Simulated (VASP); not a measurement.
# Sn2Pt (Fm-3m) in VASP: further runs

The runs below take Sn2Pt through single point, with PBEsol.

All numbers are computed with VASP 6.6.1; they aren't measurements. Logs are shortened: lines on timing, memory, paths and dates and some standing lists are left out, and cuts for length are marked.

## Step 1: The structure

The structure is cubic, space group Fm-3m (No. 225). The conventional cell has a = 6.425 Å, b = 6.425 Å, c = 6.425 Å, α = 90.00°, β = 90.00°, γ = 90.00°. Sn (site symmetry -43m) is surrounded by 4 Pt at 2.78 Å. Around Pt (site symmetry m-3m) lie 8 Sn at 2.78 Å.

## Step 2: Single point, PBEsol

Input file INCAR:

```
SYSTEM = Sn2Pt
  PREC = Accurate
  ENCUT = 520
  EDIFF = 1E-7
  ISMEAR = 1
  SIGMA = 0.05
  LREAL = .False.
  LASPH = .True.
  NELM = 60
  ALGO = Normal
  ISIF = 2
  LWAVE = .False.
  LCHARG = .False.
  GGA = PS
  NBANDS = 26
```

Input file KPOINTS:

```
regular mesh
0
Gamma
  8 8 8
  0 0 0
```

Input file POSCAR:

```
Sn2Pt
1.0
    0.0000000000      3.2125000000      3.2125000000
    3.2125000000      0.0000000000      3.2125000000
    3.2125000000      3.2125000000      0.0000000000
Sn Pt
2 1
Direct
    0.2500000000      0.2500000000      0.2500000000
    0.7500000000      0.7500000000      0.7500000000
    0.0000000000      0.0000000000      0.0000000000
```

Potentials or basis: VASP PAW PBE potentials, release 64 (Sn_d, Pt).

On the command line:

```bash
cat potpaw_PBE.64/Sn_d/POTCAR potpaw_PBE.64/Pt/POTCAR > POTCAR
mpirun -np 1 vasp_std > vasp.out
```

OUTCAR:

```text
SYSTEM = Sn2Pt
   PREC = Accurate
   ENCUT = 520
   EDIFF = 1E-7
   ISMEAR = 1
   LREAL = .False.
   LASPH = .True.
   NELM = 60
   ISIF = 2
   GGA = PS

 ion  position               nearest neighbor table
   1  0.250  0.250  0.250-   3 2.78   3 2.78   3 2.78   3 2.78   2 3.21   2 3.21   2 3.21   2 3.21
                             2 3.21   2 3.21
   2  0.750  0.750  0.750-   3 2.78   3 2.78   3 2.78   3 2.78   1 3.21   1 3.21   1 3.21   1 3.21
                             1 3.21   1 3.21
   3  0.000  0.000  0.000-   2 2.78   2 2.78   2 2.78   1 2.78   1 2.78   1 2.78   2 2.78   1 2.78

  LATTYP: Found a face centered cubic cell.
 ALAT       =     6.4250000000

  Lattice vectors:

 A1 = (   0.0000000000,   3.2125000000,   3.2125000000)
 A2 = (   3.2125000000,   0.0000000000,   3.2125000000)
 A3 = (   3.2125000000,   3.2125000000,   0.0000000000)

Analysis of symmetry for initial positions (statically):
=====================================================================
 Subroutine PRICEL returns:
 Original cell was already a primitive cell.

 Routine SETGRP: Setting up the symmetry group for a
 face centered cubic supercell.

 Subroutine GETGRP returns: Found 48 space group operations
 (whereof 48 operations were pure point group operations)
 out of a pool of 48 trial point group operations.

The static configuration has the point symmetry O_h .

Analysis of symmetry for dynamics (positions and initial velocities):
=====================================================================
 Subroutine PRICEL returns:
 Original cell was already a primitive cell.

 Routine SETGRP: Setting up the symmetry group for a
 face centered cubic supercell.

 Subroutine GETGRP returns: Found 48 space group operations
 (whereof 48 operations were pure point group operations)
 out of a pool of 48 trial point group operations.

The dynamic configuration has the point symmetry O_h .

 Subroutine INISYM returns: Found 48 space group operations
 (whereof 48 operations are pure point group operations),
 and found     1 'primitive' translations

----------------------------------------------------------------------------------------

                                     Primitive cell

  volume of cell :      66.3070

  direct lattice vectors                    reciprocal lattice vectors
     0.000000000  3.212500000  3.212500000    -0.155642023  0.155642023  0.155642023
     3.212500000  0.000000000  3.212500000     0.155642023 -0.155642023  0.155642023
     3.212500000  3.212500000  0.000000000     0.155642023  0.155642023 -0.155642023

  length of vectors
     4.543161069  4.543161069  4.543161069     0.269579892  0.269579892  0.269579892

  position of ions in fractional coordinates (direct lattice)
     0.250000000  0.250000000  0.250000000
     0.750000000  0.750000000  0.750000000
     0.000000000  0.000000000  0.000000000

  ion indices of the primitive-cell ions
   primitive index   ion index
                 1           1
                 2           2
                 3           3

----------------------------------------------------------------------------------------

 KPOINTS: regular mesh

Automatic generation of k-mesh.
 Grid dimensions read from file:
 generate k-points for:    8    8    8

 Generating k-lattice:

  Cartesian coordinates                     Fractional coordinates (reciprocal lattice)
    -0.019455253  0.019455253  0.019455253     0.125000000  0.000000000  0.000000000
     0.019455253 -0.019455253  0.019455253     0.000000000  0.125000000  0.000000000
     0.019455253  0.019455253 -0.019455253     0.000000000  0.000000000  0.125000000

  Length of vectors
     0.033697487  0.033697487  0.033697487

  Shift w.r.t. Gamma in fractional coordinates (k-lattice)
     0.000000000  0.000000000  0.000000000

 Subroutine IBZKPT returns following result:
 ===========================================

 Found     29 irreducible k-points:

 Following reciprocal coordinates:
            Coordinates               Weight
  0.000000  0.000000  0.000000      1.000000
  0.125000  0.000000  0.000000      8.000000
  0.250000  0.000000  0.000000      8.000000
  0.375000  0.000000  0.000000      8.000000
  0.500000  0.000000  0.000000      4.000000
  0.125000  0.125000  0.000000      6.000000
[... 16 lines left out ...]
  0.500000  0.250000  0.125000     48.000000
 -0.375000  0.250000  0.125000     24.000000
 [... further k-points ...]
   k-points           NKPTS =     29   k-points in BZ     NKDIM =     29   number of bands    NBANDS=     26
   number of dos      NEDOS =    301   number of ions     NIONS =      3
   total plane-waves  NPLWV =  46656
   dimension x,y,z NGX =    36 NGY =   36 NGZ =   36
   dimension x,y,z NGXF=    72 NGYF=   72 NGZF=   72
   ions per type =               2   1
   NGX,Y,Z   is equivalent  to a cutoff of  13.17, 13.17, 13.17 a.u.
   NGXF,Y,Z  is equivalent  to a cutoff of  26.35, 26.35, 26.35 a.u.
 SYSTEM =  Sn2Pt
   PREC   = accura    normal or accurate (medium, high low for compatibility)
   ISTART =      0    job   : 0-new  1-cont  2-samecut
   ICHARG =      2    charge: 1-file 2-atom 10-const
   ISPIN  =      1    spin polarized calculation?
   LNONCOLLINEAR =      F non collinear calculations
   LSORBIT =      F    spin-orbit coupling
   LASPH  =      T    aspherical Exc in radial PAW
   ENCUT  =  520.0 eV  38.22 Ry    6.18 a.u.   8.45  8.45  8.45*2*pi/ulx,y,z
   NELM   =     60;   NELMIN=  2; NELMDL= -5     # of ELM steps
   EDIFF  = 0.1E-06   stopping-criterion for ELM
   LREAL  =      F    real-space projection
   EDIFFG = 0.1E-05   stopping-criterion for IOM
   NSW    =      0    number of steps for IOM
   IBRION =     -1    ionic relax: 0-MD 1-quasi-New 2-CG
   NFREE  =      0    steps in history (QN), initial steepest desc. (CG)
   ISIF   =      2    stress and relaxation
   ISYM   =      2    0-nonsym 1-usesym 2-fastsym
   POTIM  = 0.5000    time-step for ionic-motion
   TEBEG  =    0.0;   TEEND  =   0.0 temperature during run
   PSTRESS=    0.0 pullay stress
   NELECT =      38.0000    total number of electrons
   NUPDOWN=      -1.0000    fix difference up-down
   EMIN   =  10.00;   EMAX   =-10.00  energy-range for DOS
   EFERMI =   0.00;   METHOD = LEGACY
   ISMEAR =     1;   SIGMA  =   0.05  broadening in eV -4-tet -1-fermi 0-gaus
   EFERMI_NEDOS =   21; number of points for ismear=-14 and -15
   IALGO  =     38    algorithm
   IMIX   =      4    mixing-type and parameters
     AMIX     =   0.40;   BMIX     =  1.00
     AMIX_MAG =   1.60;   BMIX_MAG =  1.00
  volume/ion in A,a.u.               =      22.10       149.15
  Fermi-wavevector in a.u.,A,eV,Ry     =   1.359825  2.569696 25.158845  1.849123
  Thomas-Fermi vector in A             =   2.486539
   LORBIT       =      0    0 simple, 1 ext, 2 COOP (PROOUT), +10 PAW based schemes
   GGA     = PS    functional components
   LHFCALC =     F    Hartree Fock is set to
   AEXX    =    0.0000 exact exchange contribution
   IVDW    =     0    specifies the selected vdW correction
   LEPSILON=     F    determine dielectric tensor
   LRPA    =     F    only Hartree local field effects (RPA)
 non-spin polarized calculation
 Methfessel and Paxton  Order N= 1 SIGMA  =   0.05
  energy-cutoff  :      520.00
  volume of cell :       66.31
 maximum number of plane-waves:      1812
 NGX is ok and might be reduce to    36
   NGX = 17   NGY = 17   NGZ = 17

 number of electron      38.0000013 magnetization

 Free energy of the ion-electron system (eV)
  ---------------------------------------------------
  ext. energy  EPLUGINS =         0.00000000
  ---------------------------------------------------
  free energy    TOTEN  =       -16.88514329 eV

  energy without entropy =      -16.88512099  energy(sigma->0) =      -16.88513585

 E-fermi :   9.6354     XC(G=0): -11.2662

 val. band max:        9.6085960335   @ k =   0.3750   0.0000   0.0000
 cond. band min:       9.6549199021   @ k =   0.5000   0.3750   0.1250
 fundamental gap:      0.0463238687
 Fermi energy:         9.6353640742

 k-point     1 :       0.0000    0.0000    0.0000
  band No.  band energies     occupation
      1     -12.3845      2.00000
      2     -12.3845      2.00000
      3     -12.2818      2.00000
      4     -12.2818      2.00000
      5     -12.2818      2.00000
      6     -12.1349      2.00000
[... 18 lines left out ...]
     25      13.4334      0.00000
     26      13.4334      0.00000

 k-point     2 :       0.1250    0.0000    0.0000
  band No.  band energies     occupation
      1     -12.3708      2.00000
      2     -12.3708      2.00000
      3     -12.2795      2.00000
      4     -12.2759      2.00000
      5     -12.2759      2.00000
      6     -12.1400      2.00000
[... 18 lines left out ...]
     25      13.9138      0.00000
     26      13.9138      0.00000

 k-point     3 :       0.2500    0.0000    0.0000
  band No.  band energies     occupation
      1     -12.3315      2.00000
      2     -12.3315      2.00000
      3     -12.2695      2.00000
      4     -12.2592      2.00000
      5     -12.2592      2.00000
      6     -12.1550      2.00000
[... 18 lines left out ...]
     25      15.1373      0.00000
     26      15.1373      0.00000

 k-point     4 :       0.3750    0.0000    0.0000
  band No.  band energies     occupation
      1     -12.2729      2.00000
      2     -12.2729      2.00000
      3     -12.2480      2.00000
      4     -12.2346      2.00000
      5     -12.2346      2.00000
      6     -12.1779      2.00000
[... 18 lines left out ...]
     25      16.5625      0.00000
     26      16.5625      0.00000

 k-point     5 :       0.5000    0.0000    0.0000
  band No.  band energies     occupation
      1     -12.2253      2.00000
      2     -12.2096      2.00000
      3     -12.2096      2.00000
      4     -12.2080      2.00000
      5     -12.2080      2.00000
      6     -12.2043      2.00000
[... 18 lines left out ...]
     25      17.4561      0.00000
     26      17.4596      0.00000

 k-point     6 :       0.1250    0.1250    0.0000
  band No.  band energies     occupation
      1     -12.3818      2.00000
      2     -12.3519      2.00000
      3     -12.2864      2.00000
      4     -12.2707      2.00000
      5     -12.2707      2.00000
      6     -12.1443      2.00000
[... 427 lines left out ...]
 k-point    21 :       0.5000    0.5000    0.0000
  band No.  band energies     occupation
      1     -12.3659      2.00000
      2     -12.3131      2.00000
      3     -12.2638      2.00000
      4     -12.2052      2.00000
      5     -12.2052      2.00000
      6     -12.1992      2.00000
[... 18 lines left out ...]
     25      18.2758      0.00000
     26      19.3959      0.00000

 k-point    22 :       0.3750    0.2500    0.1250
  band No.  band energies     occupation
      1     -12.3530      2.00000
      2     -12.2847      2.00000
      3     -12.2598      2.00000
      4     -12.2446      2.00000
      5     -12.2322      2.00000
      6     -12.1803      2.00000
[... 18 lines left out ...]
     25      15.9350      0.00000
     26      17.9155      0.00000

 k-point    23 :       0.5000    0.2500    0.1250
  band No.  band energies     occupation
      1     -12.3206      2.00000
      2     -12.2705      2.00000
      3     -12.2266      2.00000
      4     -12.2135      2.00000
      5     -12.2104      2.00000
      6     -12.2040      2.00000
[... 18 lines left out ...]
     25      16.9060      0.00000
     26      17.8680      0.00000

 k-point    24 :      -0.3750    0.2500    0.1250
  band No.  band energies     occupation
      1     -12.2722      2.00000
      2     -12.2720      2.00000
      3     -12.2495      2.00000
      4     -12.2361      2.00000
      5     -12.2072      2.00000
      6     -12.2017      2.00000
[... 18 lines left out ...]
     25      15.8796      0.00000
     26      18.3663      0.00000

 [... further k-points ...]
[... 5 lines left out ...]
  --------------------------------------------------------------------------------------
  -------------------------------------------------------------------------------------
  Total        0.5933086      0.5933086      0.5933086      0.0000000      0.0000000     -0.0000000
  in kB       14.3361260     14.3361260     14.3361260      0.0000000      0.0000000     -0.0000000
  external PRESSURE =      14.3361260 kB  Pullay stress =       0.0000000 kB

 VOLUME and BASIS-vectors are now :
 -----------------------------------------------------------------------------
  energy-cutoff  :      520.00
  volume of cell :       66.31
      direct lattice vectors                 reciprocal lattice vectors
     0.000000000  3.212500000  3.212500000    -0.155642023  0.155642023  0.155642023
     3.212500000  0.000000000  3.212500000     0.155642023 -0.155642023  0.155642023
     3.212500000  3.212500000  0.000000000     0.155642023  0.155642023 -0.155642023

 POSITION                                       TOTAL-FORCE (eV/Angst)
 -----------------------------------------------------------------------------------
      1.60625      1.60625      1.60625        -0.000000      0.000000      0.000000
      4.81875      4.81875      4.81875        -0.000000     -0.000000     -0.000000
      0.00000      0.00000      0.00000         0.000000     -0.000000      0.000000
 -----------------------------------------------------------------------------------
    total drift:                                0.000000      0.000000      0.000000

  FREE ENERGIE OF THE ION-ELECTRON SYSTEM (eV)
  ---------------------------------------------------
  free  energy   TOTEN  =       -16.8851432852 eV

  energy  without entropy=      -16.8851209902  energy(sigma->0) =      -16.88513585
```

Wall time 36 s (1 thread of Intel Xeon 6975P-C, shared host); peak memory 0.23 GiB.

What came out:

| Item | Value |
| --- | --- |
| Free energy | -16.8851 eV |
| Pressure | 1.4 GPa |
| Band gap on the k mesh | none (metal or under the smearing width) |

Levels at points of the mesh, in eV from the Fermi level:
```
           k point  band 17  band 18  band 19  band 20  band 21  band 22
(0.00, 0.00, 0.00)    -3.09     2.23     2.23     2.23     2.54     2.54
(0.50, 0.00, 0.00)    -3.78    -0.86    -0.86     0.53     0.80     2.60
(0.50, 0.50, 0.00)    -3.71    -3.60    -3.60    -0.74     1.88     6.95
```

Caveat: the PAW data sets were made with another functional, which shifts forces and pressure a little.

## Step 3: Single point, PBEsol

This run uses another cell than the first one, of 22.99 Å³/atom, 1.040 times its volume.

Input file INCAR:

```
  PREC = Accurate
  ENCUT = 520
  EDIFF = 1E-7
  ISMEAR = 1
  SIGMA = 0.05
  LREAL = False
  LASPH = True
  NELM = 60
  ALGO = Normal
  ISIF = 2
  LWAVE = False
  LCHARG = False
  GGA = PS
  NBANDS = 26
```

Input file KPOINTS:

```
regular mesh
0
Gamma
  8 8 8
```

Input file POSCAR:

```
Sn2Pt
1.0
    0.0000000000      3.2547745848      3.2547745848
    3.2547745848      0.0000000000      3.2547745848
    3.2547745848      3.2547745848      0.0000000000
Sn Pt
2 1
Direct
    0.2500000000      0.2500000000      0.2500000000
    0.7500000000      0.7500000000      0.7500000000
    0.0000000000      0.0000000000      0.0000000000
```

Potentials or basis: VASP PAW PBE potentials, release 64 (Sn_d, Pt).

On the command line:

```bash
cat potpaw_PBE.64/Sn_d/POTCAR potpaw_PBE.64/Pt/POTCAR > POTCAR
mpirun -np 1 vasp_std > vasp.out
```

Wall time 43 s (1 thread of Intel Xeon 6975P-C, shared host); peak memory 0.23 GiB.

Results (log left out):

| Item | Value |
| --- | --- |
| Free energy | -16.8737 eV |
| Pressure | -2.8 GPa |
| Band gap on the k mesh | none (metal or under the smearing width) |

Levels at points of the mesh, in eV from the Fermi level:
| k point | band 16 | band 17 | band 18 | band 19 | band 20 | band 21 | band 22 | band 23 |
| --- | --- | --- | --- | --- | --- | --- | --- | --- |
| (0.00, 0.00, 0.00) | -3.55 | -3.16 | 2.24 | 2.24 | 2.24 | 2.59 | 2.59 | 2.59 |
| (0.50, 0.00, 0.00) | -3.51 | -3.51 | -0.69 | -0.69 | 0.61 | 0.70 | 2.61 | 2.61 |
| (0.50, 0.50, 0.00) | -3.47 | -3.43 | -3.32 | -3.32 | -0.74 | 1.98 | 6.79 | 6.79 |

Caveat: the PAW data sets were made with another functional, which shifts forces and pressure a little. Spin-orbit coupling is left out, which matters for the levels of Pt.

## Step 4: Single point, PBEsol

This run uses another cell than the first one, of 23.87 Å³/atom, 1.080 times its volume.

Input file INCAR:

```
SYSTEM = Sn2Pt
ALGO = Normal
EDIFF = 1E-6
ENCUT = 520
GGA = PS
ISIF = 2
ISMEAR = 1
LASPH = .TRUE.
LCHARG = .FALSE.
LREAL = .FALSE.
LWAVE = .FALSE.
NBANDS = 26
NELM = 60
PREC = Accurate
SIGMA = 0.05
```

Input file KPOINTS:

```
k-points
0
G
  8 8 8
  0 0 0
```

Input file POSCAR:

```
Sn2Pt
1.0
    0.0000000000      3.2959786372      3.2959786372
    3.2959786372      0.0000000000      3.2959786372
    3.2959786372      3.2959786372      0.0000000000
Sn Pt
2 1
Direct
    0.2500000000      0.2500000000      0.2500000000
    0.7500000000      0.7500000000      0.7500000000
    0.0000000000      0.0000000000      0.0000000000
```

On the command line:

```bash
cat potpaw_PBE.64/Sn_d/POTCAR potpaw_PBE.64/Pt/POTCAR > POTCAR
mpirun -np 1 vasp_std > vasp.out
```

Run time: 44 s. Hardware: 1 thread of Intel Xeon 6975P-C, shared host; peak memory 0.23 GiB.

Results (log left out):

* Free energy: -16.8002 eV
* Pressure: -6.1 GPa
* Band gap on the k mesh: none (metal or under the smearing width)

Levels at points of the mesh, in eV from the Fermi level:
```csv
k point,band 16,band 17,band 18,band 19,band 20,band 21,band 22,band 23
"(0.00, 0.00, 0.00)",-3.30,-3.22,2.23,2.23,2.23,2.62,2.62,2.62
"(0.50, 0.00, 0.00)",-3.26,-3.26,-0.55,-0.55,0.61,0.68,2.61,2.61
"(0.50, 0.50, 0.00)",-3.23,-3.18,-3.07,-3.07,-0.74,2.06,6.62,6.62
```

Caveat: the PAW data sets were made with another functional, which shifts forces and pressure a little. Spin-orbit coupling is left out, which matters for the levels of Pt.

## Step 5: Summary

```csv
cell,gap on the mesh (eV),pressure (GPa)
"Fm-3m, 22.1 Å³/atom",none,1.4
"Fm-3m, 22.99 Å³/atom",none,-2.8
"Fm-3m, 23.87 Å³/atom",none,-6.1
```

Alike in all rows: task single point; level PBEsol; potentials or basis VASP PAW PBE potentials, release 64 (Sn_d, Pt); no spin polarisation; k mesh 8 × 8 × 8; cutoff (eV) 520; smearing methfessel-paxton 0.05 eV.

Every run on the cell as given and a fine mesh finds a metal.

Caveats: the PAW data sets were made with another functional, which shifts forces and pressure a little.

Total energies depend on the potentials used, so only differences within one code and one set of settings carry meaning.
